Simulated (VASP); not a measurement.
# CaPb (P4/mmm) in VASP: further runs, part 2 of 2

VASP 6.6.1. The steps go on from the part before.

### Step 3. Single point, PBEsol (29.70 Å³/atom)

The input, INCAR:

```
PREC     = Accurate       # precision mode
ENCUT    = 520            # plane-wave cutoff, eV
EDIFF    = 1E-7           # SCF threshold, eV
ISMEAR   = 0              # smearing method
SIGMA    = 0.15           # smearing width, eV
LREAL    = F              # projectors in reciprocal space
LASPH    = T              # aspherical terms in the spheres
NELM     = 80             # most SCF steps
ALGO     = Fast           # electronic algorithm
ISIF     = 2              # what is computed and relaxed
LWAVE    = F              # write WAVECAR
LCHARG   = F              # write CHGCAR
GGA      = PS             # functional
NBANDS   = 19             # bands
```

The input, KPOINTS:

```
regular mesh
0
Gamma
  14 14 12
```

The input, POSCAR:

```
CaPb
1.0
    3.5421643073      0.0000000000      0.0000000000
    0.0000000000      3.5421643073      0.0000000000
    0.0000000000      0.0000000000      4.7337483802
Ca Pb
1 1
Direct
    0.0000000000      0.0000000000      0.0000000000
    0.5000000000      0.5000000000      0.5000000000
```

Potentials or basis: VASP PAW PBE potentials, release 64 (Ca_sv, Pb_d).

The run is started by

```bash
$ cat potpaw_PBE.64/Ca_sv/POTCAR potpaw_PBE.64/Pb_d/POTCAR > POTCAR
$ mpirun -np 1 vasp_std > vasp.out
```

OUTCAR:

```text
PREC = Accurate
   ENCUT = 520
   EDIFF = 1E-7
   ISMEAR = 0
   LREAL = F
   LASPH = T
   NELM = 80
   ISIF = 2
   GGA = PS

 ion  position               nearest neighbor table
   1  0.000  0.000  0.000-   2 3.45   2 3.45   2 3.45   2 3.45   2 3.45   2 3.45   2 3.45   2 3.45

   2  0.500  0.500  0.500-   1 3.45   1 3.45   1 3.45   1 3.45   1 3.45   1 3.45   1 3.45   1 3.45

  LATTYP: Found a simple tetragonal cell.
 ALAT       =     3.5421643073
 C/A-ratio  =     1.3364000000

  Lattice vectors:

 A1 = (   3.5421643073,   0.0000000000,   0.0000000000)
 A2 = (   0.0000000000,   3.5421643073,   0.0000000000)
 A3 = (   0.0000000000,   0.0000000000,   4.7337483802)

Analysis of symmetry for initial positions (statically):
=====================================================================
 Subroutine PRICEL returns:
 Original cell was already a primitive cell.

 Routine SETGRP: Setting up the symmetry group for a
 simple tetragonal supercell.

 Subroutine GETGRP returns: Found 16 space group operations
 (whereof 16 operations were pure point group operations)
 out of a pool of 16 trial point group operations.

The static configuration has the point symmetry D_4h.

Analysis of symmetry for dynamics (positions and initial velocities):
=====================================================================
 Subroutine PRICEL returns:
 Original cell was already a primitive cell.

 Routine SETGRP: Setting up the symmetry group for a
 simple tetragonal supercell.

 Subroutine GETGRP returns: Found 16 space group operations
 (whereof 16 operations were pure point group operations)
 out of a pool of 16 trial point group operations.

The dynamic configuration has the point symmetry D_4h.

 Subroutine INISYM returns: Found 16 space group operations
 (whereof 16 operations are pure point group operations),
 and found     1 'primitive' translations

----------------------------------------------------------------------------------------
[... 106 lines left out ...]
   EMIN   =  10.00;   EMAX   =-10.00  energy-range for DOS
   EFERMI =   0.00;   METHOD = LEGACY
   ISMEAR =     0;   SIGMA  =   0.15  broadening in eV -4-tet -1-fermi 0-gaus
   EFERMI_NEDOS =   21; number of points for ismear=-14 and -15
   IALGO  =     68    algorithm
   IMIX   =      4    mixing-type and parameters
     AMIX     =   0.40;   BMIX     =  1.00
     AMIX_MAG =   1.60;   BMIX_MAG =  1.00
  volume/ion in A,a.u.               =      29.70       200.41
  Fermi-wavevector in a.u.,A,eV,Ry     =   1.210313  2.287160 19.930599  1.464858
  Thomas-Fermi vector in A             =   2.345864
   LORBIT       =      0    0 simple, 1 ext, 2 COOP (PROOUT), +10 PAW based schemes
   GGA     = PS    functional components
   LHFCALC =     F    Hartree Fock is set to
   AEXX    =    0.0000 exact exchange contribution
   IVDW    =     0    specifies the selected vdW correction
   LEPSILON=     F    determine dielectric tensor
   LRPA    =     F    only Hartree local field effects (RPA)
 non-spin polarized calculation
 RMM-DIIS sequential band-by-band and
 Gauss-broadening in eV      SIGMA  =   0.15
  energy-cutoff  :      520.00
  volume of cell :       59.39
 maximum number of plane-waves:      1626
 NGX is ok and might be reduce to    28
   NGX = 13   NGY = 13   NGZ = 17

 number of electron      24.0000004 magnetization

 Free energy of the ion-electron system (eV)
  ---------------------------------------------------
  ext. energy  EPLUGINS =         0.00000000
  ---------------------------------------------------
  free energy    TOTEN  =        -7.25314467 eV

  energy without entropy =       -7.24246399  energy(sigma->0) =       -7.24780433

 E-fermi :   5.2630     XC(G=0):  -9.6911

 val. band max:        5.2527002576   @ k =   0.2143   0.1429   0.3333
 cond. band min:       5.2842134996   @ k =   0.2143   0.0714   0.5000
 fundamental gap:      0.0315132420
 Fermi energy:         5.2629597449

 k-point     1 :       0.0000    0.0000    0.0000
  band No.  band energies     occupation
      1     -36.0989      2.00000
      2     -17.1665      2.00000
      3     -17.1206      2.00000
      4     -17.1206      2.00000
      5     -11.3719      2.00000
      6     -11.2037      2.00000
[... 505 lines left out ...]
      6     -11.1903      2.00000
[... 11 lines left out ...]
     18      10.4621      0.00000
     19      11.2873      0.00000

 [... further k-points ...]
[... 5 lines left out ...]
  --------------------------------------------------------------------------------------
  -------------------------------------------------------------------------------------
  Total       -0.2368656     -0.2368656     -1.0930855      0.0000000     -0.0000000      0.0000000
  in kB       -6.3895472     -6.3895472    -29.4864258      0.0000000     -0.0000000      0.0000000
  external PRESSURE =     -14.0885068 kB  Pullay stress =       0.0000000 kB

 VOLUME and BASIS-vectors are now :
 -----------------------------------------------------------------------------
  energy-cutoff  :      520.00
  volume of cell :       59.39
      direct lattice vectors                 reciprocal lattice vectors
     3.542164307  0.000000000  0.000000000     0.282313273  0.000000000  0.000000000
     0.000000000  3.542164307  0.000000000     0.000000000  0.282313273  0.000000000
     0.000000000  0.000000000  4.733748380     0.000000000  0.000000000  0.211249082

 POSITION                                       TOTAL-FORCE (eV/Angst)
 -----------------------------------------------------------------------------------
      0.00000      0.00000      0.00000         0.000000      0.000000      0.000000
      1.77108      1.77108      2.36687         0.000000      0.000000      0.000000
 -----------------------------------------------------------------------------------
    total drift:                                0.000000      0.000000      0.000000

  FREE ENERGIE OF THE ION-ELECTRON SYSTEM (eV)
  ---------------------------------------------------
  free  energy   TOTEN  =        -7.2531446739 eV

  energy  without entropy=       -7.2424639917  energy(sigma->0) =       -7.24780433
```

OSZICAR:

```text
N       E                     dE             d eps       ncg     rms          rms(c)
DAV:   1     0.228183076082E+03    0.22818E+03   -0.12189E+04  9579   0.138E+03
DAV:   2     0.432031774872E+01   -0.22386E+03   -0.21895E+03  9711   0.362E+02
DAV:   3    -0.683991746087E+01   -0.11160E+02   -0.11042E+02 12901   0.943E+01
[... 15 lines left out ...]
RMM:  19    -0.725314385388E+01   -0.62495E-06   -0.49453E-06 14143   0.941E-03    0.671E-04
RMM:  20    -0.725314419704E+01   -0.34317E-06   -0.29173E-06 13388   0.715E-03    0.746E-04
RMM:  21    -0.725314447378E+01   -0.27673E-06   -0.18142E-06 12740   0.582E-03    0.183E-05
RMM:  22    -0.725314459911E+01   -0.12533E-06   -0.11122E-06 12016   0.454E-03    0.803E-05
RMM:  23    -0.725314467388E+01   -0.74768E-07   -0.73156E-07 11307   0.356E-03
   1 F= -.72531447E+01 E0= -.72478043E+01  d E =-.106807E-01
```

Wall time 10 min (1 thread of Intel Xeon Platinum 8259CL at 2.50GHz (Skylake/Cascade Lake), shared host); peak memory 0.4 GiB.

What came out:

* Free energy: -7.2531 eV
* Pressure: -1.4 GPa
* Band gap on the k mesh: zero (bands 12 and 13 overlap by 2.90 eV)

Stress tensor (GPa, compression positive):
```
-0.64  0.00  0.00
 0.00 -0.64  0.00
 0.00  0.00 -2.95
```

Levels at points of the mesh, in eV from the Fermi level:
```
           k point  band 9  band 10  band 11  band 12  band 13  band 14  band 15  band 16
(0.00, 0.00, 0.00)  -16.39    -9.94    -0.85    -0.22     1.18     3.55     3.55     3.78
(0.50, 0.00, 0.00)  -16.32    -8.16    -3.81    -0.75     1.37     2.53     3.32     3.96
(0.50, 0.50, 0.00)  -16.27    -6.80    -1.69    -1.69     1.27     1.79     2.07     2.07
(0.00, 0.00, 0.50)  -16.39    -9.42    -4.19     1.24     2.17     2.17     2.60     4.48
(0.50, 0.00, 0.50)  -16.31    -8.08    -2.85    -1.76     0.17     3.22     3.38     3.49
(0.50, 0.50, 0.50)  -16.27    -6.39    -2.04    -2.04    -1.58     3.34     3.40     3.40
```

Caveat: the PAW data sets were made with another functional, which shifts forces and pressure a little; spin-orbit coupling is left out, which moves the levels of the heavy elements.

The gap in the log of VASP goes by the Fermi energy; the results here count the filled bands.